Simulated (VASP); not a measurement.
# YSe (Fm-3m) in VASP: notebook, part 2 of 2

VASP 6.6.1. The steps go on from the part before.

**3. Relaxation of cell and atoms, r2SCAN**

This run uses another cell than the first one, of 23.19 Å³/atom, 0.971 times its volume.

The input, POSCAR:

```
YSe
1.0
    0.0000000000      2.8515000000      2.8515000000
    2.8515000000      0.0000000000      2.8515000000
    2.8515000000      2.8515000000      0.0000000000
Y Se
1 1
Direct
    0.5000000000      0.5000000000      0.5000000000
    0.0000000000      0.0000000000      0.0000000000
```

The input, INCAR.step1:

```
PREC = Accurate
ENCUT = 600
ISMEAR = 0
SIGMA = 0.1
LREAL = False
LASPH = True
NELM = 100
GGA = PE
ALGO = Normal
EDIFF = 1E-4
LWAVE = True
LCHARG = False
```

The input, INCAR.step2:

```
PREC = Accurate
ENCUT = 600
EDIFF = 1E-6
ISMEAR = 0
SIGMA = 0.1
LREAL = False
LASPH = True
NELM = 100
ALGO = Normal
ISIF = 3
LWAVE = False
LCHARG = False
METAGGA = R2SCAN
LMIXTAU = True
IBRION = 2
NSW = 100
EDIFFG = -0.005
ISTART = 1
```

The input, KPOINTS:

```
regular mesh
0
Gamma
  12 12 12
```

Potentials or basis: VASP PAW PBE potentials, release 64 (Y_sv, Se).

Command:

```
$ cat potpaw_PBE.64/Y_sv/POTCAR potpaw_PBE.64/Se/POTCAR > POTCAR
$ cp INCAR.step1 INCAR
$ mpirun -np 1 vasp_std > vasp.out
$ cp INCAR.step2 INCAR
$ mpirun -np 1 vasp_std > vasp.out
```

OUTCAR:

```text
PREC = Accurate
   ENCUT = 600
   EDIFF = 1E-6
   ISMEAR = 0
   LREAL = False
   LASPH = True
   NELM = 100
   ISIF = 3
   METAGGA = R2SCAN
   IBRION = 2
   NSW = 100
   EDIFFG = -0.005
   ISTART = 1

 ion  position               nearest neighbor table
   1  0.500  0.500  0.500-   2 2.85   2 2.85   2 2.85   2 2.85   2 2.85   2 2.85
   2  0.000  0.000  0.000-   1 2.85   1 2.85   1 2.85   1 2.85   1 2.85   1 2.85

  LATTYP: Found a face centered cubic cell.
 ALAT       =     5.7030000000

  Lattice vectors:

 A1 = (   0.0000000000,   2.8515000000,   2.8515000000)
 A2 = (   2.8515000000,   0.0000000000,   2.8515000000)
 A3 = (   2.8515000000,   2.8515000000,   0.0000000000)

Analysis of symmetry for initial positions (statically):
=====================================================================
 Subroutine PRICEL returns:
 Original cell was already a primitive cell.

 Routine SETGRP: Setting up the symmetry group for a
 face centered cubic supercell.

 Subroutine GETGRP returns: Found 48 space group operations
 (whereof 48 operations were pure point group operations)
 out of a pool of 48 trial point group operations.

The static configuration has the point symmetry O_h .

Analysis of symmetry for dynamics (positions and initial velocities):
=====================================================================
 Subroutine PRICEL returns:
 Original cell was already a primitive cell.

 Routine SETGRP: Setting up the symmetry group for a
 face centered cubic supercell.

 Subroutine GETGRP returns: Found 48 space group operations
 (whereof 48 operations were pure point group operations)
 out of a pool of 48 trial point group operations.

The dynamic configuration has the point symmetry O_h .

 Subroutine INISYM returns: Found 48 space group operations
 (whereof 48 operations are pure point group operations),
 and found     1 'primitive' translations

----------------------------------------------------------------------------------------

                                     Primitive cell

  volume of cell :      46.3714

  direct lattice vectors                    reciprocal lattice vectors
     0.000000000  2.851500000  2.851500000    -0.175346309  0.175346309  0.175346309
     2.851500000  0.000000000  2.851500000     0.175346309 -0.175346309  0.175346309
     2.851500000  2.851500000  0.000000000     0.175346309  0.175346309 -0.175346309

  length of vectors
     4.032629973  4.032629973  4.032629973     0.303708716  0.303708716  0.303708716

  position of ions in fractional coordinates (direct lattice)
     0.500000000  0.500000000  0.500000000
     0.000000000  0.000000000  0.000000000

  ion indices of the primitive-cell ions
   primitive index   ion index
                 1           1
                 2           2

----------------------------------------------------------------------------------------

 KPOINTS: regular mesh

Automatic generation of k-mesh.
 Grid dimensions read from file:
 generate k-points for:   12   12   12

 Generating k-lattice:

  Cartesian coordinates                     Fractional coordinates (reciprocal lattice)
    -0.014612192  0.014612192  0.014612192     0.083333333  0.000000000  0.000000000
     0.014612192 -0.014612192  0.014612192     0.000000000  0.083333333  0.000000000
     0.014612192  0.014612192 -0.014612192     0.000000000  0.000000000  0.083333333
[... 54 lines left out ...]
   LASPH  =      T    aspherical Exc in radial PAW
   ENCUT  =  600.0 eV  44.10 Ry    6.64 a.u.   8.05  8.05  8.05*2*pi/ulx,y,z
   NELM   =    100;   NELMIN=  2; NELMDL=  0     # of ELM steps
   EDIFF  = 0.1E-05   stopping-criterion for ELM
   LREAL  =      F    real-space projection
   EDIFFG = -.5E-02   stopping-criterion for IOM
   NSW    =    100    number of steps for IOM
   IBRION =      2    ionic relax: 0-MD 1-quasi-New 2-CG
   NFREE  =      1    steps in history (QN), initial steepest desc. (CG)
   ISIF   =      3    stress and relaxation
   ISYM   =      2    0-nonsym 1-usesym 2-fastsym
   POTIM  = 0.5000    time-step for ionic-motion
   TEBEG  =    0.0;   TEEND  =   0.0 temperature during run
   PSTRESS=    0.0 pullay stress
   NELECT =      17.0000    total number of electrons
   NUPDOWN=      -1.0000    fix difference up-down
   EMIN   =  10.00;   EMAX   =-10.00  energy-range for DOS
   EFERMI =   0.00;   METHOD = LEGACY
   ISMEAR =     0;   SIGMA  =   0.10  broadening in eV -4-tet -1-fermi 0-gaus
   EFERMI_NEDOS =   21; number of points for ismear=-14 and -15
   IALGO  =     38    algorithm
   IMIX   =      4    mixing-type and parameters
     AMIX     =   0.40;   BMIX     =  1.00
     AMIX_MAG =   1.60;   BMIX_MAG =  1.00
  volume/ion in A,a.u.               =      23.19       156.46
  Fermi-wavevector in a.u.,A,eV,Ry     =   1.171677  2.214148 18.678433  1.372826
  Thomas-Fermi vector in A             =   2.308117
   LORBIT       =      0    0 simple, 1 ext, 2 COOP (PROOUT), +10 PAW based schemes
   METAGGA = R2SCAN    functional components
   LHFCALC =     F    Hartree Fock is set to
   AEXX    =    0.0000 exact exchange contribution
   IVDW    =     0    specifies the selected vdW correction
   LEPSILON=     F    determine dielectric tensor
   LRPA    =     F    only Hartree local field effects (RPA)
 conjugate gradient relaxation of ions
 non-spin polarized calculation
 Gauss-broadening in eV      SIGMA  =   0.10
  energy-cutoff  :      600.00
  volume of cell :       46.37
 maximum number of plane-waves:      1572
   NGX = 17   NGY = 17   NGZ = 17

--------------------------------------- Ionic step        1  -------------------------------------------

 number of electron      16.9999999 magnetization

 Free energy of the ion-electron system (eV)
  ---------------------------------------------------
  ext. energy  EPLUGINS =         0.00000000
  ---------------------------------------------------
  free energy    TOTEN  =       -38.62491487 eV

  energy without entropy =      -38.62248587  energy(sigma->0) =      -38.62370037

------------------------ aborting loop because EDIFF is reached ----------------------------------------

  FORCE on cell =-STRESS in cart. coord.  units (eV):
  Direction    XX          YY          ZZ          XY          YZ          ZX
  --------------------------------------------------------------------------------------
  -------------------------------------------------------------------------------------
  Total        0.7632182      0.7632182      0.7632182     -0.0000000      0.0000000      0.0000000
  in kB       26.3699421     26.3699421     26.3699421     -0.0000000      0.0000000      0.0000000
  external PRESSURE =      26.3699421 kB  Pullay stress =       0.0000000 kB
[... 59 lines left out ...]
--------------------------------------- Ionic step        3  -------------------------------------------

 number of electron      17.0000001 magnetization

 Free energy of the ion-electron system (eV)
  ---------------------------------------------------
  ext. energy  EPLUGINS =         0.00000000
  ---------------------------------------------------
  free energy    TOTEN  =       -38.63571064 eV

  energy without entropy =      -38.63300190  energy(sigma->0) =      -38.63435627

 E-fermi :   6.1968     XC(G=0): -10.6436

 val. band max:        6.1579072516   @ k =  -0.0833   0.0833   0.0000
 cond. band min:       6.2019790325   @ k =   0.1667   0.0000   0.0000
 fundamental gap:      0.0440717810
 Fermi energy:         6.1968021535

 k-point     1 :       0.0000    0.0000    0.0000
  band No.  band energies     occupation
      1     -39.2809      2.00000
      2     -18.5874      2.00000
      3     -18.5874      2.00000
      4     -18.5874      2.00000
      5      -9.8335      2.00000
      6       2.6536      2.00000
      7       2.6536      2.00000
      8       2.6536      2.00000
      9       5.9699      1.99867
     10       5.9699      1.99867
     11       5.9699      1.99867
     12       6.7623      0.00000
[... 331 lines left out ...]
 k-point    24 :      -0.4167    0.1667    0.0000
  band No.  band energies     occupation
      1     -39.2635      2.00000
      2     -18.8294      2.00000
      3     -18.6460      2.00000
      4     -18.6122      2.00000
      5      -8.8625      2.00000
      6      -0.7444      2.00000
      7       0.7838      2.00000
      8       0.9253      2.00000
      9       7.4351      0.00000
     10       8.0799      0.00000
     11       8.3172      0.00000
     12       9.6283      0.00000

 [... further k-points ...]

------------------------ aborting loop because EDIFF is reached ----------------------------------------

  FORCE on cell =-STRESS in cart. coord.  units (eV):
  Direction    XX          YY          ZZ          XY          YZ          ZX
  --------------------------------------------------------------------------------------
  -------------------------------------------------------------------------------------
  Total        0.0052064      0.0052064      0.0052064      0.0000000     -0.0000000      0.0000000
  in kB        0.1747518      0.1747518      0.1747518      0.0000000     -0.0000000      0.0000000
  external PRESSURE =       0.1747518 kB  Pullay stress =       0.0000000 kB
[... 17 lines left out ...]
  FREE ENERGIE OF THE ION-ELECTRON SYSTEM (eV)
  ---------------------------------------------------
  free  energy   TOTEN  =       -38.6357106353 eV

  energy  without entropy=      -38.6330018972  energy(sigma->0) =      -38.63435627

 reached required accuracy - stopping structural energy minimisation
```

OUTCAR.step1:

```text
PREC = Accurate
   ENCUT = 600
   ISMEAR = 0
   LREAL = False
   LASPH = True
[... 582 lines left out ...]
      2.85150      2.85150      2.85150         0.000000     -0.000000      0.000000
      0.00000      0.00000      0.00000        -0.000000      0.000000     -0.000000
 -----------------------------------------------------------------------------------
    total drift:                                0.000000     -0.000000      0.000000

  FREE ENERGIE OF THE ION-ELECTRON SYSTEM (eV)
  ---------------------------------------------------
  free  energy   TOTEN  =       -13.4806959289 eV

  energy  without entropy=      -13.4780572143  energy(sigma->0) =      -13.47937657
```

Wall time 5.5 min (1 thread of Intel Xeon Platinum 8259CL at 2.50GHz (Skylake/Cascade Lake), shared host); peak memory 0.26 GiB.

What came out:

```yaml
Free_energy: -38.6357 eV
Relaxed_volume: 23.87 Å³/atom
Relaxed_cell: a = 4.072 Å, b = 4.072 Å, c = 4.072 Å, α = 60.00°, β = 60.00°, γ = 60.00°
Space_group_after_relaxing_to_0.05_Å: Fm-3m (No. 225)
Energy_gained_by_relaxing: 5.4 meV/atom
Ionic_steps: 3
Pressure_after_relaxing: 0.0 GPa
Band_gap_on_the_k_mesh: none (metal or under the smearing width)
```

Step by step:
```
step  energy change (eV)  largest force (eV/Å)  pressure (GPa)  volume (Å³)
   1              0.0000                0.0000            2.64        46.37
   2             -0.0026                0.0000           -2.05        48.98
   3             -0.0108                0.0000            0.02        47.73
```

Final structure:
```
Y Se
1.0
     0.00000    2.87917    2.87917
     2.87917    0.00000    2.87917
     2.87917    2.87917    0.00000
Y Se
1 1
Direct
  0.50000 0.50000 0.50000
  0.00000 0.00000 0.00000
```

Levels at points of the mesh, in eV from the Fermi level:
| k point | band 7 | band 8 | band 9 | band 10 | band 11 | band 12 |
| --- | --- | --- | --- | --- | --- | --- |
| (0.00, 0.00, 0.00) | -3.54 | -3.54 | -0.23 | -0.23 | -0.23 | 0.57 |
| (0.50, 0.00, 0.00) | -5.34 | -5.34 | 1.78 | 2.32 | 2.32 | 2.41 |
| (0.50, 0.50, 0.00) | -4.42 | -4.42 | -2.18 | 1.67 | 2.70 | 3.18 |

Caveat: the PAW data sets were made with another functional, which shifts forces and pressure a little. Zero-point motion and thermal expansion aren't in these numbers.
